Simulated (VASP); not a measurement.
# KSrYWO6 (F-43m) in VASP: further runs

KSrYWO6 is run at these levels: PBE, PBE+U; tasks: single point.

Program: VASP 6.6.1. These are calculated values, not measurements. Logs are shortened: lines on timing, memory, paths and dates and some standing lists are left out, and cuts for length are marked.

## 1. The cell of the first run

It takes space group F-43m (No. 216, cubic). The conventional cell has a = 8.387 Å, b = 8.387 Å, c = 8.387 Å, α = 90.00°, β = 90.00°, γ = 90.00°. Within 3.9 Å of K (site symmetry -43m) lie 12 O at 2.97 Å and 4 Y at 3.63 Å and 4 W at 3.63 Å. Within 3.9 Å of Sr (site symmetry -43m) lie 12 O at 2.97 Å and 4 Y at 3.63 Å and 4 W at 3.63 Å. Within 3.0 Å of Y (site symmetry -43m) lie 6 O at 2.24 Å. W (site symmetry -43m) has 6 O at 1.95 Å within 2.6 Å. O (site symmetry 2mm) has 1 W at 1.95 Å and 1 Y at 2.24 Å within 2.6 Å.

## 2. Single point, PBE

Input file INCAR:

```
PREC = Accurate
ENCUT = 520
EDIFF = 1E-6
ISMEAR = 0
SIGMA = 0.01
LREAL = False
LASPH = True
NELM = 100
ALGO = Normal
ISIF = 2
LWAVE = False
LCHARG = False
GGA = PE
NBANDS = 51
KPAR = 2
```

Input file KPOINTS:

```
regular mesh
0
Gamma
  2 2 2
```

Input file POSCAR:

```
KSrYWO6
1.0
    0.0000000000      4.1934914600      4.1934914600
    4.1934914600      0.0000000000      4.1934914600
    4.1934914600      4.1934914600      0.0000000000
K Sr Y W O
1 1 1 1 6
Direct
    0.2500000000      0.2500000000      0.2500000000
    0.7500000000      0.7500000000      0.7500000000
    0.5000000000      0.5000000000      0.5000000000
    0.0000000000      0.0000000000      0.0000000000
    0.7672422700      0.2327577300      0.2327577300
    0.2327577300      0.7672422700      0.7672422700
    0.7672422700      0.7672422700      0.2327577300
    0.2327577300      0.2327577300      0.7672422700
    0.2327577300      0.7672422700      0.2327577300
    0.7672422700      0.2327577300      0.7672422700
```

Potentials or basis: VASP PAW PBE potentials, release 64 (K_sv, Sr_sv, Y_sv, W_sv, O).

Command:

```
cat potpaw_PBE.64/K_sv/POTCAR potpaw_PBE.64/Sr_sv/POTCAR potpaw_PBE.64/Y_sv/POTCAR potpaw_PBE.64/W_sv/POTCAR potpaw_PBE.64/O/POTCAR > POTCAR
mpirun -np 2 vasp_std > vasp.out
```

OUTCAR:

```text
PREC = Accurate
   ENCUT = 520
   EDIFF = 1E-6
   ISMEAR = 0
   LREAL = False
   LASPH = True
   NELM = 100
   ISIF = 2
   GGA = PE

 ion  position               nearest neighbor table
   1  0.250  0.250  0.250-   4 3.63   4 3.63   4 3.63   3 3.63   3 3.63   3 3.63   4 3.63   3 3.63
                             2 4.19   2 4.19   2 4.19   2 4.19   2 4.19   2 4.19
   2  0.750  0.750  0.750-   6 2.97   7 2.97  10 2.97   5 2.97   7 2.97   9 2.97   5 2.97   8 2.97
                            10 2.97   6 2.97   8 2.97   9 2.97   3 3.63   3 3.63   4 3.63   3 3.63
   3  0.500  0.500  0.500-   5 2.24   6 2.24   7 2.24   8 2.24   9 2.24  10 2.24   1 3.63   1 3.63
                             1 3.63   2 3.63   2 3.63   2 3.63   2 3.63   1 3.63
   4  0.000  0.000  0.000-   5 1.95   6 1.95   7 1.95   8 1.95   9 1.95  10 1.95   2 3.63   2 3.63
                             2 3.63   1 3.63   1 3.63   1 3.63   2 3.63   1 3.63
   5  0.767  0.233  0.233-   4 1.95   3 2.24   2 2.97   2 2.97
   6  0.233  0.767  0.767-   4 1.95   3 2.24   2 2.97   2 2.97
   7  0.767  0.767  0.233-   4 1.95   3 2.24   2 2.97   2 2.97
   8  0.233  0.233  0.767-   4 1.95   3 2.24   2 2.97   2 2.97
   9  0.233  0.767  0.233-   4 1.95   3 2.24   2 2.97   2 2.97
  10  0.767  0.233  0.767-   4 1.95   3 2.24   2 2.97   2 2.97

  LATTYP: Found a face centered cubic cell.
 ALAT       =     8.3869829200

  Lattice vectors:

 A1 = (   0.0000000000,   4.1934914600,   4.1934914600)
 A2 = (   4.1934914600,   0.0000000000,   4.1934914600)
 A3 = (   4.1934914600,   4.1934914600,   0.0000000000)

Analysis of symmetry for initial positions (statically):
=====================================================================
 Subroutine PRICEL returns:
 Original cell was already a primitive cell.

 Routine SETGRP: Setting up the symmetry group for a
 face centered cubic supercell.

 Subroutine GETGRP returns: Found 24 space group operations
 (whereof 24 operations were pure point group operations)
 out of a pool of 48 trial point group operations.

The static configuration has the point symmetry T_d .

Analysis of symmetry for dynamics (positions and initial velocities):
=====================================================================
 Subroutine PRICEL returns:
 Original cell was already a primitive cell.

 Routine SETGRP: Setting up the symmetry group for a
 face centered cubic supercell.

 Subroutine GETGRP returns: Found 24 space group operations
 (whereof 24 operations were pure point group operations)
 out of a pool of 48 trial point group operations.

The dynamic configuration has the point symmetry T_d .

 Subroutine INISYM returns: Found 24 space group operations
 (whereof 24 operations are pure point group operations),
 and found     1 'primitive' translations

----------------------------------------------------------------------------------------

                                     Primitive cell

  volume of cell :     147.4882

  direct lattice vectors                    reciprocal lattice vectors
     0.000000000  4.193491460  4.193491460    -0.119232388  0.119232388  0.119232388
     4.193491460  0.000000000  4.193491460     0.119232388 -0.119232388  0.119232388
     4.193491460  4.193491460  0.000000000     0.119232388  0.119232388 -0.119232388

  length of vectors
     5.930492496  5.930492496  5.930492496     0.206516554  0.206516554  0.206516554

  position of ions in fractional coordinates (direct lattice)
     0.250000000  0.250000000  0.250000000
     0.750000000  0.750000000  0.750000000
     0.500000000  0.500000000  0.500000000
     0.000000000  0.000000000  0.000000000
     0.767242270  0.232757730  0.232757730
     0.232757730  0.767242270  0.767242270
     0.767242270  0.767242270  0.232757730
     0.232757730  0.232757730  0.767242270
     0.232757730  0.767242270  0.232757730
     0.767242270  0.232757730  0.767242270

  ion indices of the primitive-cell ions
   primitive index   ion index
                 1           1
                 2           2
                 3           3
                 4           4
                 5           5
                 6           6
                 7           7
                 8           8
                 9           9
                10          10

----------------------------------------------------------------------------------------

 KPOINTS: regular mesh

Automatic generation of k-mesh.
 Grid dimensions read from file:
 generate k-points for:    2    2    2

 Generating k-lattice:

  Cartesian coordinates                     Fractional coordinates (reciprocal lattice)
    -0.059616194  0.059616194  0.059616194     0.500000000  0.000000000  0.000000000
     0.059616194 -0.059616194  0.059616194     0.000000000  0.500000000  0.000000000
     0.059616194  0.059616194 -0.059616194     0.000000000  0.000000000  0.500000000

  Length of vectors
     0.103258277  0.103258277  0.103258277

  Shift w.r.t. Gamma in fractional coordinates (k-lattice)
     0.000000000  0.000000000  0.000000000

 Subroutine IBZKPT returns following result:
 ===========================================

 Found      3 irreducible k-points:

 Following reciprocal coordinates:
            Coordinates               Weight
  0.000000  0.000000  0.000000      1.000000
  0.500000  0.000000  0.000000      4.000000
  0.500000  0.500000  0.000000      3.000000
   k-points           NKPTS =      3   k-points in BZ     NKDIM =      3   number of bands    NBANDS=     51
   number of dos      NEDOS =    301   number of ions     NIONS =     10
   total plane-waves  NPLWV = 110592
   dimension x,y,z NGX =    48 NGY =   48 NGZ =   48
   dimension x,y,z NGXF=    96 NGYF=   96 NGZF=   96
   ions per type =               1   1   1   1   6
   NGX,Y,Z   is equivalent  to a cutoff of  13.46, 13.46, 13.46 a.u.
   NGXF,Y,Z  is equivalent  to a cutoff of  26.91, 26.91, 26.91 a.u.
 SYSTEM =  unknown system
   PREC   = accura    normal or accurate (medium, high low for compatibility)
   ISTART =      0    job   : 0-new  1-cont  2-samecut
   ICHARG =      2    charge: 1-file 2-atom 10-const
   ISPIN  =      1    spin polarized calculation?
   LNONCOLLINEAR =      F non collinear calculations
   LSORBIT =      F    spin-orbit coupling
   LASPH  =      T    aspherical Exc in radial PAW
   ENCUT  =  520.0 eV  38.22 Ry    6.18 a.u.  11.03 11.03 11.03*2*pi/ulx,y,z
   NELM   =    100;   NELMIN=  2; NELMDL= -5     # of ELM steps
   EDIFF  = 0.1E-05   stopping-criterion for ELM
   LREAL  =      F    real-space projection
   EDIFFG = 0.1E-04   stopping-criterion for IOM
   NSW    =      0    number of steps for IOM
   IBRION =     -1    ionic relax: 0-MD 1-quasi-New 2-CG
   NFREE  =      0    steps in history (QN), initial steepest desc. (CG)
   ISIF   =      2    stress and relaxation
   ISYM   =      2    0-nonsym 1-usesym 2-fastsym
   POTIM  = 0.5000    time-step for ionic-motion
   TEBEG  =    0.0;   TEEND  =   0.0 temperature during run
   PSTRESS=    0.0 pullay stress
   NELECT =      80.0000    total number of electrons
   NUPDOWN=      -1.0000    fix difference up-down
   EMIN   =  10.00;   EMAX   =-10.00  energy-range for DOS
   EFERMI =   0.00;   METHOD = LEGACY
   ISMEAR =     0;   SIGMA  =   0.01  broadening in eV -4-tet -1-fermi 0-gaus
   EFERMI_NEDOS =   21; number of points for ismear=-14 and -15
   IALGO  =     38    algorithm
   IMIX   =      4    mixing-type and parameters
     AMIX     =   0.40;   BMIX     =  1.00
     AMIX_MAG =   1.60;   BMIX_MAG =  1.00
  volume/ion in A,a.u.               =      14.75        99.53
  Fermi-wavevector in a.u.,A,eV,Ry     =   1.335116  2.523004 24.252865  1.782535
  Thomas-Fermi vector in A             =   2.463845
   LORBIT       =      0    0 simple, 1 ext, 2 COOP (PROOUT), +10 PAW based schemes
   GGA     = PE    functional components
   LHFCALC =     F    Hartree Fock is set to
   AEXX    =    0.0000 exact exchange contribution
   IVDW    =     0    specifies the selected vdW correction
   LEPSILON=     F    determine dielectric tensor
   LRPA    =     F    only Hartree local field effects (RPA)
 non-spin polarized calculation
 Gauss-broadening in eV      SIGMA  =   0.01
  energy-cutoff  :      520.00
  volume of cell :      147.49
 maximum number of plane-waves:      3996
 NGX is ok and might be reduce to    48
   NGX = 23   NGY = 23   NGZ = 23

 number of electron      79.9999991 magnetization

 Free energy of the ion-electron system (eV)
  ---------------------------------------------------
  ext. energy  EPLUGINS =         0.00000000
  ---------------------------------------------------
  free energy    TOTEN  =       -78.84435145 eV

  energy without entropy =      -78.84435145  energy(sigma->0) =      -78.84435145

 E-fermi :   2.3403     XC(G=0): -10.2158

 val. band max:        2.0938690311   @ k =   0.0000   0.0000   0.0000
 cond. band min:       4.4866424683   @ k =   0.5000   0.5000   0.0000
 fundamental gap:      2.3927734371
 Fermi energy:         2.3403117697

 k-point     1 :       0.0000    0.0000    0.0000
  band No.  band energies     occupation
      1     -72.5898      2.00000
      2     -37.7568      2.00000
      3     -36.7194      2.00000
      4     -36.7194      2.00000
      5     -36.7194      2.00000
      6     -31.8488      2.00000
[... 43 lines left out ...]
     50       9.1446      0.00000
     51       9.3726      0.00000

 k-point     2 :       0.5000    0.0000    0.0000
  band No.  band energies     occupation
      1     -72.5898      2.00000
      2     -37.7568      2.00000
      3     -36.7194      2.00000
      4     -36.7194      2.00000
      5     -36.7194      2.00000
      6     -31.8485      2.00000
[... 43 lines left out ...]
     50       9.7989      0.00000
     51       9.9399      0.00000

 k-point     3 :       0.5000    0.5000    0.0000
  band No.  band energies     occupation
      1     -72.5898      2.00000
      2     -37.7567      2.00000
      3     -36.7196      2.00000
      4     -36.7195      2.00000
      5     -36.7195      2.00000
      6     -31.8484      2.00000
[... 43 lines left out ...]
     50       9.2047      0.00000
     51       9.5711      0.00000

------------------------ aborting loop because EDIFF is reached ----------------------------------------

  FORCE on cell =-STRESS in cart. coord.  units (eV):
  Direction    XX          YY          ZZ          XY          YZ          ZX
  --------------------------------------------------------------------------------------
  -------------------------------------------------------------------------------------
  Total       -1.9696358     -1.9696358     -1.9696358      0.0000000      0.0000000      0.0000000
  in kB      -21.3963271    -21.3963271    -21.3963271      0.0000000      0.0000000      0.0000000
  external PRESSURE =     -21.3963271 kB  Pullay stress =       0.0000000 kB

 VOLUME and BASIS-vectors are now :
 -----------------------------------------------------------------------------
  energy-cutoff  :      520.00
  volume of cell :      147.49
      direct lattice vectors                 reciprocal lattice vectors
     0.000000000  4.193491460  4.193491460    -0.119232388  0.119232388  0.119232388
     4.193491460  0.000000000  4.193491460     0.119232388 -0.119232388  0.119232388
     4.193491460  4.193491460  0.000000000     0.119232388  0.119232388 -0.119232388

 POSITION                                       TOTAL-FORCE (eV/Angst)
 -----------------------------------------------------------------------------------
      2.09675      2.09675      2.09675         0.000000      0.000000      0.000000
      6.29024      6.29024      6.29024         0.000000     -0.000000      0.000000
      4.19349      4.19349      4.19349         0.000000     -0.000000      0.000000
      0.00000      0.00000      0.00000         0.000000      0.000000      0.000000
      1.95214      4.19349      4.19349        -0.327843     -0.000000      0.000000
      6.43485      4.19349      4.19349         0.327843     -0.000000      0.000000
      4.19349      4.19349      6.43485         0.000000     -0.000000      0.327843
      4.19349      4.19349      1.95214         0.000000     -0.000000     -0.327843
      4.19349      1.95214      4.19349         0.000000     -0.327843      0.000000
      4.19349      6.43485      4.19349         0.000000      0.327843      0.000000
 -----------------------------------------------------------------------------------
    total drift:                               -0.000000     -0.000000     -0.000000

  FREE ENERGIE OF THE ION-ELECTRON SYSTEM (eV)
  ---------------------------------------------------
  free  energy   TOTEN  =       -78.8443514522 eV

  energy  without entropy=      -78.8443514522  energy(sigma->0) =      -78.84435145
```

Run time: 31 s. Hardware: 2 MPI ranks of AMD EPYC 7R13 (Zen 3), shared host; peak memory 0.33 GiB.

What came out:

```
Free energy            : -78.8444 eV
Pressure               : -2.1 GPa
Largest force          : 0.328 eV/Å
Band gap on the k mesh : 2.39 eV (least direct gap 2.43 eV)
```

Forces in eV/Å, atoms in the order of the input:
```
K    0.000  0.000  0.000
Sr   0.000  0.000  0.000
Y    0.000  0.000  0.000
W    0.000  0.000  0.000
O   -0.328  0.000  0.000
O    0.328  0.000  0.000
O    0.000  0.000  0.328
O    0.000  0.000 -0.328
O    0.000 -0.328  0.000
O    0.000  0.328  0.000
```

Levels at points of the mesh, in eV from the valence-band top:
```csv
k point,band 37,band 38,band 39,band 40,band 41,band 42,band 43,band 44
"(0.00, 0.00, 0.00)",-0.58,0.00,0.00,0.00,2.43,2.43,2.43,4.81
"(0.50, 0.00, 0.00)",-0.74,-0.51,-0.51,-0.30,3.21,3.37,3.37,5.88
"(0.50, 0.50, 0.00)",-1.19,-0.73,-0.73,-0.04,2.39,3.80,3.80,6.23
```

Caveat: the k points lie up to 0.65 Å⁻¹ apart; spin-orbit coupling is left out, which moves the levels of the heavy elements. A k mesh can miss the band edges.

## 3. Single point, PBE+U

Input file INCAR:

```
SYSTEM = KSrYWO6
PREC = Accurate ; ENCUT = 520
EDIFF = 1E-6 ; ISMEAR = 0
SIGMA = 0.01 ; LREAL = .False.
LASPH = .True. ; NELM = 150
ALGO = Normal ; ISIF = 2
LWAVE = .False. ; LCHARG = .False.
LMAXMIX = 4 ; LDAU = .True.
LDAUTYPE = 2 ; LDAUL = -1 -1 -1 2 -1
LDAUU = 0 0 0 3 0 ; LDAUJ = 0 0 0 0 0
LDAUPRINT = 1 ; GGA = PE
NBANDS = 51 ; KPAR = 2
```

Input file KPOINTS:

```
regular mesh
0
Gamma
  4 4 4
  0 0 0
```

POSCAR is that of step 2.

Potentials or basis: VASP PAW PBE potentials, release 64 (K_sv, Sr_sv, Y_sv, W_sv, O).

Command:

```
cat potpaw_PBE.64/K_sv/POTCAR potpaw_PBE.64/Sr_sv/POTCAR potpaw_PBE.64/Y_sv/POTCAR potpaw_PBE.64/W_sv/POTCAR potpaw_PBE.64/O/POTCAR > POTCAR
mpirun -np 2 vasp_std > vasp.out
```

Wall time 50 s (2 MPI ranks of AMD EPYC 7R13 (Zen 3), shared host); peak memory 0.36 GiB.

Results (log left out):

* Free energy: -76.0193 eV
* Pressure: -1.6 GPa
* Largest force: 0.107 eV/Å
* Band gap on the k mesh: 2.66 eV (least direct gap 2.68 eV)

Forces in eV/Å, atoms in the order of the input:
```
K    0.000  0.000  0.000
Sr   0.000  0.000  0.000
Y    0.000  0.000  0.000
W    0.000  0.000  0.000
O   -0.107  0.000  0.000
O    0.107  0.000  0.000
O    0.000  0.000  0.107
O    0.000  0.000 -0.107
O    0.000 -0.107  0.000
O    0.000  0.107  0.000
```

Levels at points of the mesh, in eV from the valence-band top:
```tsv
k point	band 37	band 38	band 39	band 40	band 41	band 42	band 43	band 44
(0.00, 0.00, 0.00)	-0.60	0.00	0.00	0.00	2.68	2.68	2.68	4.83
(0.50, 0.00, 0.00)	-0.75	-0.51	-0.51	-0.30	3.49	3.64	3.64	5.93
(0.50, 0.50, 0.00)	-1.18	-0.75	-0.75	-0.04	2.66	4.07	4.07	6.27
```

Eigenvalues of the final occupation matrices:
| site | spin | trace | eigenvalues |
| --- | --- | --- | --- |
| site 4 d | 1 | 1.42 | 0.22 0.22 0.22 0.38 0.38 |
| site 4 d | 2 | 1.42 | 0.22 0.22 0.22 0.38 0.38 |

Caveat: spin-orbit coupling is left out, which moves the levels of the heavy elements.
